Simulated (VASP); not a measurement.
# MnSe (F-43m) in VASP: a series of runs, part 2 of 2

VASP 6.6.1. The steps go on from the part before.

**4. Single point, PBEsol, non-collinear spin, typed start, spin-orbit coupling**

INCAR reads:

```
SYSTEM = MnSe
  ALGO = Normal
  EDIFF = 1E-6
  ENCUT = 500
  GGA = PS
  GGA_COMPAT = .FALSE.
  ISIF = 2
  ISMEAR = 0
  LASPH = .TRUE.
  LCHARG = .TRUE.
  LMAXMIX = 4
  LORBIT = 11
  LORBMOM = .TRUE.
  LREAL = .FALSE.
  LSORBIT = .TRUE.
  LVHAR = .TRUE.
  LWAVE = .FALSE.
  MAGMOM = 0 0 4.62 0 0 0
  NBANDS = 31
  NELM = 200
  PREC = Accurate
  SIGMA = 0.05
```

KPOINTS reads:

```
k-points
0
G
  10 10 10
  0 0 0
```

POSCAR reads:

```
MnSe
1.0
    0.0000000000      2.9099991734      2.9099991734
    2.9099991734      0.0000000000      2.9099991734
    2.9099991734      2.9099991734      0.0000000000
Mn Se
1 1
Direct
    0.0000000000      0.0000000000      0.0000000000
    0.7500000000      0.7500000000      0.7500000000
```

Potentials or basis: VASP PAW PBE potentials, release 64 (Mn_pv, Se).

The run is started by

```bash
$ cat potpaw_PBE.64/Mn_pv/POTCAR potpaw_PBE.64/Se/POTCAR > POTCAR
$ mpirun -np 1 vasp_ncl > vasp.out
```

OUTCAR:

```text
SYSTEM = MnSe
   EDIFF = 1E-6
   ENCUT = 500
   GGA = PS
   ISIF = 2
   ISMEAR = 0
   LASPH = .TRUE.
   LORBIT = 11
   LREAL = .FALSE.
   LSORBIT = .TRUE.
   NELM = 200
   PREC = Accurate

 ion  position               nearest neighbor table
   1  0.000  0.000  0.000-   2 2.52   2 2.52   2 2.52   2 2.52
   2  0.750  0.750  0.750-   1 2.52   1 2.52   1 2.52   1 2.52

  LATTYP: Found a face centered cubic cell.
 ALAT       =     5.8199983468

  Lattice vectors:

 A1 = (   0.0000000000,   2.9099991734,   2.9099991734)
 A2 = (   2.9099991734,   0.0000000000,   2.9099991734)
 A3 = (   2.9099991734,   2.9099991734,   0.0000000000)

Analysis of symmetry for initial positions (statically):
=====================================================================
 Subroutine PRICEL returns:
 Original cell was already a primitive cell.

 Routine SETGRP: Setting up the symmetry group for a
 face centered cubic supercell.

 Subroutine GETGRP returns: Found 24 space group operations
 (whereof 24 operations were pure point group operations)
 out of a pool of 48 trial point group operations.

The static configuration has the point symmetry T_d .

Analysis of symmetry for dynamics (positions and initial velocities):
[... 1078 lines left out ...]
     0.0000000     0.0000000     0.0000000     0.0000000     0.0000000     0.0000000     0.0000000
     0.0000000     0.0000000     0.0000000     0.0000000     0.0000000     0.0000000     0.0000000
     0.0000000     0.0000000     0.0000000     0.0000000     0.0000000     0.0000000     0.0000000

 Ion:    2  E_soc:     -0.0373917
 l=   1
     0.0000000    -0.0061115    -0.0064638
    -0.0061115     0.0000000    -0.0061115
    -0.0064638    -0.0061115     0.0000000
 l=   2
     0.0000000    -0.0000002     0.0000000    -0.0000002    -0.0000017
    -0.0000002     0.0000000    -0.0000017    -0.0000023    -0.0000005
     0.0000000    -0.0000017     0.0000000    -0.0000017     0.0000000
    -0.0000002    -0.0000023    -0.0000017     0.0000000    -0.0000005
    -0.0000017    -0.0000005     0.0000000    -0.0000005     0.0000000
 l=   3
     0.0000000     0.0000000     0.0000000     0.0000000     0.0000000     0.0000000     0.0000000
     0.0000000     0.0000000     0.0000000     0.0000000     0.0000000     0.0000000     0.0000000
     0.0000000     0.0000000     0.0000000     0.0000000     0.0000000     0.0000000     0.0000000
     0.0000000     0.0000000     0.0000000     0.0000000     0.0000000     0.0000000     0.0000000
     0.0000000     0.0000000     0.0000000     0.0000000     0.0000000     0.0000000     0.0000000
     0.0000000     0.0000000     0.0000000     0.0000000     0.0000000     0.0000000     0.0000000
     0.0000000     0.0000000     0.0000000     0.0000000     0.0000000     0.0000000     0.0000000

 total charge

# of ion       s       p       d       tot
------------------------------------------
    1        0.271   6.210   4.904  11.385
    2        1.435   2.444   0.031   3.911
--------------------------------------------------
tot          1.706   8.654   4.936  15.296

 magnetization (x)

# of ion       s       p       d       tot
------------------------------------------
    1        0.000   0.000   0.000   0.000
    2        0.000   0.000   0.000   0.000
--------------------------------------------------
tot          0.000   0.000   0.000   0.000

 magnetization (y)

# of ion       s       p       d       tot
------------------------------------------
    1        0.000   0.000   0.000   0.000
    2        0.000   0.000   0.000   0.000
--------------------------------------------------
tot          0.000   0.000   0.000   0.000

 magnetization (z)

# of ion       s       p       d       tot
------------------------------------------
    1        0.054   0.067   4.184   4.305
    2        0.011   0.055   0.021   0.087
--------------------------------------------------
tot          0.064   0.122   4.206   4.392
```

OSZICAR:

```text
N       E                     dE             d eps       ncg     rms          rms(c)
DAV:   1     0.168329459000E+03    0.16833E+03   -0.10045E+04 17768   0.119E+03
DAV:   2    -0.331325165798E+01   -0.17164E+03   -0.16395E+03 16391   0.339E+02
DAV:   3    -0.147545884790E+02   -0.11441E+02   -0.11260E+02 18850   0.947E+01
DAV:   4    -0.149771517185E+02   -0.22256E+00   -0.22228E+00 17511   0.132E+01
DAV:   5    -0.149798532623E+02   -0.27015E-02   -0.27013E-02 18785   0.167E+00    0.925E+00
DAV:   6    -0.138980914411E+02    0.10818E+01   -0.57842E+00 16743   0.345E+01    0.871E+00
DAV:   7    -0.139124489762E+02   -0.14358E-01   -0.92225E-01 16859   0.136E+01    0.503E+00
DAV:   8    -0.139171888873E+02   -0.47399E-02   -0.33076E-02 18343   0.177E+00    0.264E+00
DAV:   9    -0.139103144069E+02    0.68745E-02   -0.12610E-02 17685   0.144E+00    0.305E-01
DAV:  10    -0.139115230953E+02   -0.12087E-02   -0.33042E-03 16523   0.698E-01    0.164E-01
DAV:  11    -0.139115584410E+02   -0.35346E-04   -0.44453E-04 18472   0.181E-01    0.106E-01
DAV:  12    -0.139116365016E+02   -0.78061E-04   -0.10498E-04 16740   0.144E-01    0.525E-02
DAV:  13    -0.139116483648E+02   -0.11863E-04   -0.19456E-05 17730   0.492E-02    0.276E-02
DAV:  14    -0.139116526680E+02   -0.43032E-05   -0.13298E-05 16607   0.306E-02    0.210E-02
DAV:  15    -0.139116540226E+02   -0.13546E-05   -0.31587E-06 18091   0.183E-02    0.309E-03
DAV:  16    -0.139116542356E+02   -0.21291E-06   -0.61210E-07 13439   0.754E-03
   1 F= -.13911654E+02 E0= -.13910795E+02  d E =-.171830E-02  mag=    -0.0000    -0.0000     4.8999
```

stdout:

```text
POSCAR found type information on POSCAR MnSe
 POSCAR found :  2 types and       2 ions
 scaLAPACK will be used
 -----------------------------------------------------------------------------
|                                                                             |
|                                                                             |
|     You enforced a specific xc type in the INCAR file but a different       |
|     I HOPE YOU KNOW WHAT YOU ARE DOING!                                     |
|                                                                             |
 -----------------------------------------------------------------------------

 LDA part: xc-table for (Slater+PW92), standard interpolation
 POSCAR, INCAR and KPOINTS ok, starting setup
 FFT: planning ... GRIDC
 FFT: planning ... GRID_SOFT
 FFT: planning ... GRID
 WAVECAR not read
 entering main loop
```

It took 25 min on 1 thread of Intel Xeon 8259CL, shared host; peak memory 0.66 GiB.

What came out:

```yaml
Free_energy: -13.9117 eV
Pressure: 0.0 GPa
Net_moment: 4.90 μB per cell
Valence_electrons_inside_the_program's_atomic_spheres: Mn 11.38; Se 3.91
```

Moments on the atoms (μB; x, y, z):
```
Mn  0.00 0.00 4.30
Se  0.00 0.00 0.09
```

Caveat: the PAW data sets were made with another functional, which shifts forces and pressure a little; a cell with one magnetic atom can't hold antiferromagnetic order, which such compounds often take.
